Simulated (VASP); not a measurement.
## What goes wrong when YSb is relaxed with a bad input

Aim: see how common mistakes in a VASP relaxation show up, on YSb. The starting structure is a measured crystal structure from the Crystallography Open Database.

Method: Kohn-Sham DFT with plane waves and PAW; PBEsol, in VASP 6.6.1.

## 1. The starting structure

It takes space group Fm-3m (No. 225, cubic). Conventional cell: a = 6.165 Å, b = 6.165 Å, c = 6.165 Å, α = 90.00°, β = 90.00°, γ = 90.00°. Nearest to Sb lie 6 Y at 3.08 Å. Nearest to Y lie 6 Sb at 3.08 Å. Farther neighbours are not listed.

Coordinates:

```
Sb Y
1.0
     0.00000    3.08225    3.08225
     3.08225    0.00000    3.08225
     3.08225    3.08225    0.00000
Sb Y
1 1
Cartesian
  0.0000 0.0000 0.0000
  3.0823 3.0823 3.0823
```

## 2. Reference relaxation

File INCAR:

```
SYSTEM = YSb
PREC = Accurate
ENCUT = 450
EDIFF = 1E-06
NELM = 100
ISMEAR = 1
SIGMA = 0.1
LREAL = .FALSE.
ALGO = Normal
GGA = PS
NBANDS = 14
LORBIT = 11
LWAVE = .FALSE.
LCHARG = .FALSE.
KPAR = 2
IBRION = 2
NSW = 50
ISIF = 3
EDIFFG = -0.01
```

File POSCAR:

```
YSb
1.0
    0.0000000000      3.0822500000      3.0822500000
    3.0822500000      0.0000000000      3.0822500000
    3.0822500000      3.0822500000      0.0000000000
Sb Y
1 1
Direct
    0.0000000000      0.0000000000      0.0000000000
    0.5000000000      0.5000000000      0.5000000000
```

File KPOINTS:

```
Automatic mesh
0
Gamma
8 8 8
0 0 0
```

PAW data sets: Sb and Y_sv (PBE family, release 64).

Run with:

```console
$ mpirun -np 2 vasp_std
```

Log:

```text
[banner, memory and clock lines left out]
running    2 mpi-ranks, on    1 nodes
 distrk:  each k-point on    1 cores,    2 groups
 distr:  one band on    1 cores,    1 groups

 POSCAR found type information on POSCAR SbY
 POSCAR found :  2 types and       2 ions
|                                                                             |
|               ----> ADVICE to this user running VASP <----                  |
|                                                                             |
|     You enforced a specific xc type in the INCAR file but a different       |
|     [... a line on the potential file left out ...]
|     I HOPE YOU KNOW WHAT YOU ARE DOING!                                     |
|                                                                             |

 LDA part: xc-table for (Slater+PW92), standard interpolation
 POSCAR, INCAR and KPOINTS ok, starting setup
 FFT: planning ... GRIDC
 FFT: planning ... GRID_SOFT
 FFT: planning ... GRID
 WAVECAR not read
 entering main loop
       N       E                     dE             d eps       ncg     rms          rms(c)
DAV:   1     0.470244444295E+02    0.47024E+02   -0.64058E+03   820   0.886E+02
DAV:   2    -0.105780321960E+02   -0.57602E+02   -0.54340E+02  1068   0.199E+02
DAV:   3    -0.145297296829E+02   -0.39517E+01   -0.39132E+01  1474   0.361E+01
DAV:   4    -0.145916959933E+02   -0.61966E-01   -0.61948E-01   938   0.473E+00
DAV:   5    -0.145930140323E+02   -0.13180E-02   -0.13180E-02  1180   0.607E-01    0.254E+01
DAV:   6    -0.138511067530E+02    0.74191E+00   -0.10480E+00   962   0.581E+00    0.183E+01
DAV:   7    -0.137989651766E+02    0.52142E-01   -0.67225E-01  1088   0.475E+00    0.400E+00
DAV:   8    -0.137738830417E+02    0.25082E-01   -0.18321E-01   908   0.264E+00    0.379E-01
DAV:   9    -0.137717422730E+02    0.21408E-02   -0.12126E-02   872   0.768E-01    0.170E-01
DAV:  10    -0.137717828302E+02   -0.40557E-04   -0.52289E-04  1036   0.181E-01    0.189E-01
DAV:  11    -0.137717927937E+02   -0.99635E-05   -0.83871E-05   998   0.845E-02    0.786E-02
DAV:  12    -0.137717900037E+02    0.27900E-05   -0.53871E-06  1034   0.198E-02    0.133E-02
DAV:  13    -0.137717892032E+02    0.80048E-06   -0.13764E-06   826   0.616E-03
   1 F= -.13771789E+02 E0= -.13771734E+02  d E =-.137718E+02
 curvature:   0.00 expect dE= 0.000E+00 dE for cont linesearch  0.000E+00
 trial: gam= 0.00000 g(F)=  0.913E-60 g(S)=  0.177E-01 ort = 0.000E+00 (trialstep = 0.100E+01)
 search vector abs. value=  0.177E-01
 bond charge predicted
       N       E                     dE             d eps       ncg     rms          rms(c)
DAV:   1    -0.138809363348E+02   -0.10915E+00   -0.20730E+00  1162   0.983E+00    0.242E+00
DAV:   2    -0.137972275821E+02    0.83709E-01   -0.20607E-01  1048   0.353E+00    0.133E+00
DAV:   3    -0.137699868565E+02    0.27241E-01   -0.12522E-01  1324   0.196E+00    0.118E+00
DAV:   4    -0.137740991567E+02   -0.41123E-02   -0.68005E-03   938   0.696E-01    0.351E-01
DAV:   5    -0.137743552689E+02   -0.25611E-03   -0.68837E-03  1328   0.381E-01    0.100E-01
DAV:   6    -0.137746000840E+02   -0.24482E-03   -0.44241E-04  1238   0.136E-01    0.480E-02
DAV:   7    -0.137746102807E+02   -0.10197E-04   -0.49910E-05   924   0.409E-02    0.356E-02
DAV:   8    -0.137746235963E+02   -0.13316E-04   -0.26230E-05   896   0.500E-02    0.152E-02
DAV:   9    -0.137746238829E+02   -0.28658E-06   -0.23009E-06   836   0.153E-02
   2 F= -.13774624E+02 E0= -.13774583E+02  d E =-.283468E-02
 trial-energy change:   -0.002835  1 .order   -0.002686   -0.017696    0.012324
 step:   0.5966(harm=  0.5895)  dis= 0.00000  next Energy=   -13.777100 (dE=-0.531E-02)
 bond charge predicted
       N       E                     dE             d eps       ncg     rms          rms(c)
DAV:   1    -0.137936389966E+02   -0.19015E-01   -0.32455E-01  1160   0.395E+00    0.959E-01
DAV:   2    -0.137811209755E+02    0.12518E-01   -0.38291E-02  1088   0.146E+00    0.558E-01
DAV:   3    -0.137763652242E+02    0.47558E-02   -0.20072E-02  1370   0.801E-01    0.486E-01
DAV:   4    -0.137770453156E+02   -0.68009E-03   -0.10996E-03   926   0.279E-01    0.171E-01
DAV:   5    -0.137770930439E+02   -0.47728E-04   -0.13623E-03  1364   0.166E-01    0.365E-02
DAV:   6    -0.137771208112E+02   -0.27767E-04   -0.62531E-05  1032   0.533E-02    0.181E-02
DAV:   7    -0.137771227333E+02   -0.19221E-05   -0.87071E-06  1096   0.153E-02    0.141E-02
DAV:   8    -0.137771230147E+02   -0.28139E-06   -0.19804E-06   930   0.136E-02
   3 F= -.13777123E+02 E0= -.13777088E+02  d E =-.533381E-02
 curvature:  -0.29 expect dE=-0.144E-06 dE for cont linesearch -0.144E-06
 trial: gam=-0.00523 g(F)=  0.114E-59 g(S)=  0.488E-06 ort = 0.930E-04 (trialstep = 0.919E+00)
 search vector abs. value=  0.113E-09
 reached required accuracy - stopping structural energy minimisation
```

The job ended after 14 s (2 MPI ranks of Intel Xeon 6975P-C (Granite Rapids), shared host; peak memory 0.35 GiB).

Lines that name or quote the potential files are left out of all logs, and their timing lines are given in words.

OUTCAR, selected parts (step 2):

```text
ion  position               nearest neighbor table
   1  0.000  0.000  0.000-   2 3.08   2 3.08   2 3.08   2 3.08   2 3.08   2 3.08
   2  0.500  0.500  0.500-   1 3.08   1 3.08   1 3.08   1 3.08   1 3.08   1 3.08

  LATTYP: Found a face centered cubic cell.
 ALAT       =     6.1645000000

 Subroutine GETGRP returns: Found 48 space group operations
 (whereof 48 operations were pure point group operations)

The static configuration has the point symmetry O_h .

 Found     29 irreducible k-points:

   k-points           NKPTS =     29   k-points in BZ     NKDIM =     29   number of bands    NBANDS=     14

   dimension x,y,z NGX =    30 NGY =   30 NGZ =   30
   dimension x,y,z NGXF=    60 NGYF=   60 NGZF=   60

   ENCUT  =  450.0 eV  33.07 Ry    5.75 a.u.   7.54  7.54  7.54*2*pi/ulx,y,z

   NELECT =      16.0000    total number of electrons

 k-points in reciprocal lattice and weights: Automatic mesh
   0.00000000  0.00000000  0.00000000       0.002
   0.12500000  0.00000000  0.00000000       0.016
   0.25000000  0.00000000  0.00000000       0.016
   0.37500000  0.00000000  0.00000000       0.016
   0.50000000  0.00000000  0.00000000       0.008
   0.12500000  0.12500000  0.00000000       0.012
   0.25000000  0.12500000  0.00000000       0.047
   0.37500000  0.12500000  0.00000000       0.047
   0.50000000  0.12500000  0.00000000       0.047
[...]
-0.37500000  0.50000000  0.12500000       0.023
  -0.25000000  0.50000000  0.25000000       0.012

 average (electrostatic) potential at core
       1 -86.0845       2 -35.3246

 E-fermi :   5.2436

 k-point     1 :       0.0000    0.0000    0.0000
  band No.  band energies     occupation
      1     -37.4094      2.00000
      2     -17.4034      2.00000
      3     -17.4034      2.00000
      4     -17.4034      2.00000
      5      -4.7199      2.00000
      6       6.0745     -0.00000
      7       6.0745     -0.00000
      8       6.0745     -0.00000
      9       6.3260     -0.00000
     10       6.3260     -0.00000
    ...

 k-point     2 :       0.1250    0.0000    0.0000
  band No.  band energies     occupation
    ...
      4     -17.4041      2.00000
      5      -4.5470      2.00000
      6       4.6209      2.00000
      7       5.1260      2.07015
      8       5.1260      2.07015
      9       6.5970     -0.00000
     10       6.5970     -0.00000
     11       6.8528     -0.00000
     12       8.1175      0.00000
     13       8.1175      0.00000
    ...

 k-point     3 :       0.2500    0.0000    0.0000
  band No.  band energies     occupation
    ...
      4     -17.4059      2.00000
      5      -4.0739      2.00000
      6       2.8969      2.00000
      7       4.2029      2.00000
      8       4.2029      2.00000
      9       7.1088     -0.00000
     10       7.1092     -0.00000
     11       7.1092     -0.00000
     12       9.7674      0.00000
     13       9.7674      0.00000
    ...

  Total       -0.0025980     -0.0025980     -0.0025980      0.0000000     -0.0000000     -0.0000000
  in kB       -0.0726133     -0.0726133     -0.0726133      0.0000000     -0.0000000     -0.0000000
  external PRESSURE =      -0.0726133 kB  Pullay stress =       0.0000000 kB

  energy-cutoff  :      450.00
  volume of cell :       57.32
      direct lattice vectors                 reciprocal lattice vectors
    -0.000000000  3.060314574  3.060314574    -0.163381897  0.163381897  0.163381897
     3.060314574 -0.000000000  3.060314574     0.163381897 -0.163381897  0.163381897
     3.060314574  3.060314574  0.000000000     0.163381897  0.163381897 -0.163381897

 POSITION                                       TOTAL-FORCE (eV/Angst)
 -----------------------------------------------------------------------------------
      0.00000      0.00000      0.00000         0.000000      0.000000      0.000000
      3.06031      3.06031      3.06031        -0.000000     -0.000000     -0.000000
 -----------------------------------------------------------------------------------
    total drift:                                0.000000     -0.000000      0.000000

  FREE ENERGIE OF THE ION-ELECTRON SYSTEM (eV)
  ---------------------------------------------------
  free  energy   TOTEN  =       -13.7771230147 eV

  energy  without entropy=      -13.7770188361  energy(sigma->0) =      -13.77708829

 reached required accuracy - stopping structural energy minimisation

 total charge
# of ion       s       p       d       f       tot
--------------------------------------------------
    1        1.118   1.458   0.014   0.000   2.590
    2        2.171   6.316   0.978   0.029   9.494
--------------------------------------------------
tot          3.289   7.775   0.992   0.029  12.085

[... 3 further parts left out ...]
```

CONTCAR:

```
YSb
   1.00000000000000
    -0.0000000000000000    3.0603145737583932    3.0603145737583932
     3.0603145737583932   -0.0000000000000000    3.0603145737583932
     3.0603145737583932    3.0603145737583932    0.0000000000000000
  Sb              Y
     1     1
Direct
     0.0000000000000000    0.0000000000000000    0.0000000000000000
     0.5000000000000000    0.5000000000000000    0.5000000000000000
```

The run shows no gap at this level; if that holds and bands cross the Fermi level widely, this k-mesh is coarse for it. The PAW data sets were made with PBE, which is usual practice but a small mismatch for other functionals. The run keeps the 48 symmetry operations of its start, so it cannot find a distortion of lower symmetry.

The reference relaxation ends at 28.661 Å³ an atom.

## 3. Relaxation with too few electronic steps

A slip made on purpose: too few electronic steps. Against step 2 the input has NELM = 4 (also changed: NSW).

INCAR: that of step 2 with these lines changed.

```diff
@@ -4,3 +4,3 @@
 EDIFF = 1E-06
-NELM = 100
+NELM = 4
 ISMEAR = 1
@@ -16,3 +16,3 @@
 IBRION = 2
-NSW = 50
+NSW = 30
 ISIF = 3
```

POSCAR is that of step 2.

KPOINTS is that of step 2.

Run with:

```console
$ mpirun -np 2 vasp_std
```

Log:

```text
[banner, memory and clock lines left out]
running    2 mpi-ranks, on    1 nodes
[...]
[... a notice as in an earlier step ...]

 LDA part: xc-table for (Slater+PW92), standard interpolation
 POSCAR, INCAR and KPOINTS ok, starting setup
[...]
entering main loop
       N       E                     dE             d eps       ncg     rms          rms(c)
[... 4 cycles as in an earlier step ...]
|                                                                             |
|           W    W    AA    RRRRR   N    N  II  N    N   GGGG   !!!           |
|           W    W   A  A   R    R  NN   N  II  NN   N  G    G  !!!           |
|           W    W  A    A  R    R  N N  N  II  N N  N  G       !!!           |
|           W WW W  AAAAAA  RRRRR   N  N N  II  N  N N  G  GGG   !            |
|           WW  WW  A    A  R   R   N   NN  II  N   NN  G    G                |
|           W    W  A    A  R    R  N    N  II  N    N   GGGG   !!!           |
|                                                                             |
[...]
|     The electronic self-consistency was not achieved in the given           |
[... from here on, the cycles between the ionic steps are left out ...]
   2 F= -.98917384E+01 E0= -.98914373E+01  d E =0.469996E+01
[...]
|     The electronic self-consistency was not achieved in the given           |
   3 F= -.13477821E+02 E0= -.13477723E+02  d E =0.111387E+01
   5 F= -.13771933E+02 E0= -.13771887E+02  d E =0.819763E+00
   7 F= -.13776776E+02 E0= -.13776739E+02  d E =0.814920E+00
   9 F= -.13775984E+02 E0= -.13775943E+02  d E =0.815712E+00
  11 F= -.13776758E+02 E0= -.13776720E+02  d E =0.814938E+00
  13 F= -.13776889E+02 E0= -.13776852E+02  d E =0.814807E+00
  15 F= -.13776933E+02 E0= -.13776897E+02  d E =-.443337E-04
  17 F= -.13776935E+02 E0= -.13776898E+02  d E =-.167823E-05
  19 F= -.13776941E+02 E0= -.13776904E+02  d E =-.744954E-05
  21 F= -.13776962E+02 E0= -.13776926E+02  d E =-.291230E-04
  23 F= -.13777036E+02 E0= -.13777000E+02  d E =-.102945E-03
  25 F= -.13777099E+02 E0= -.13777064E+02  d E =-.165250E-03
  27 F= -.13777038E+02 E0= -.13777004E+02  d E =-.104399E-03
  29 F= -.13777115E+02 E0= -.13777081E+02  d E =-.180126E-04
  30 F= -.13777123E+02 E0= -.13777089E+02  d E =-.259560E-04
[...]
reached required accuracy - stopping structural energy minimisation
```

Run time: 60 s. Hardware: 2 MPI ranks; peak memory 0.37 GiB.

OUTCAR, selected parts (step 3):

```text
  Total        0.0163704      0.0163704      0.0163704     -0.0000000     -0.0000000      0.0000000
  in kB        0.4575769      0.4575769      0.4575769     -0.0000000     -0.0000000      0.0000000
  external PRESSURE =       0.4575769 kB  Pullay stress =       0.0000000 kB

 POSITION                                       TOTAL-FORCE (eV/Angst)
 -----------------------------------------------------------------------------------
      0.00000      0.00000      0.00000         0.000000      0.000000      0.000000
      3.06026      3.06026      3.06026        -0.000000     -0.000000     -0.000000
 -----------------------------------------------------------------------------------
    total drift:                                0.000000     -0.000000      0.000000

  FREE ENERGIE OF THE ION-ELECTRON SYSTEM (eV)
  ---------------------------------------------------
  free  energy   TOTEN  =       -13.7771233381 eV

  energy  without entropy=      -13.7770192950  energy(sigma->0) =      -13.77708866

[... 2 parts as in an earlier step ...]

[... 2 further parts left out ...]
[key lines of the parts left out:]
E-fermi :   5.2437
```

Logs of long relaxations may skip ionic steps without a mark.

The search for the minimum reports success, but an electronic loop had used up its NELM cycles before it reached EDIFF, so the run counts as unconverged.

## 4. Relaxation with a functional's name that the tag doesn't take

A slip made on purpose: a functional's name that the tag doesn't take. Against step 2 the input has GGA = PBESOL (also changed: NELM).

INCAR: that of step 3 with these lines changed.

```diff
@@ -4,3 +4,3 @@
 EDIFF = 1E-06
-NELM = 4
+NELM = 60
 ISMEAR = 1
@@ -9,3 +9,3 @@
 ALGO = Normal
-GGA = PS
+GGA = PBESOL
 NBANDS = 14
@@ -16,3 +16,3 @@
 IBRION = 2
-NSW = 30
+NSW = 50
 ISIF = 3
```

POSCAR is that of step 3.

KPOINTS is that of step 3.

Run with:

```console
$ mpirun -np 2 vasp_std
```

Log:

```text
[banner, memory and clock lines left out]
running    2 mpi-ranks, on    1 nodes
[...]
|                                                                             |
|     EEEEEEE  RRRRRR   RRRRRR   OOOOOOO  RRRRRR      ###     ###     ###     |
|     E        R     R  R     R  O     O  R     R     ###     ###     ###     |
|     E        R     R  R     R  O     O  R     R     ###     ###     ###     |
|     EEEEE    RRRRRR   RRRRRR   O     O  RRRRRR       #       #       #      |
|     E        R   R    R   R    O     O  R   R                               |
|     E        R    R   R    R   O     O  R    R      ###     ###     ###     |
|     EEEEEEE  R     R  R     R  OOOOOOO  R     R     ###     ###     ###     |
|                                                                             |
|     Error: One of the selected functionals does not exist.                  |
|                                                                             |
|       ---->  I REFUSE TO CONTINUE WITH THIS SICK JOB ... BYE!!! <----       |
|                                                                             |

1
1
```

Run time: 2.6 s. Hardware: 2 MPI ranks.

VASP stopped with this message: “Error: One of the selected functionals does not exist”.

(Continued in part 2 of 2.)

[Lines on the potential files, build, host, timing and source positions are cut from VASP's logs without a mark.]

[Logs are printed without paths, hosts, clocks, repeated set-up lines and the standing remarks that a program may print on its own settings, such as how far it seeks lower states.]

[Hosts, paths, dates, database ids (printed as entryN), source tags and the programs' standing remarks are cut or masked in the printed files.]
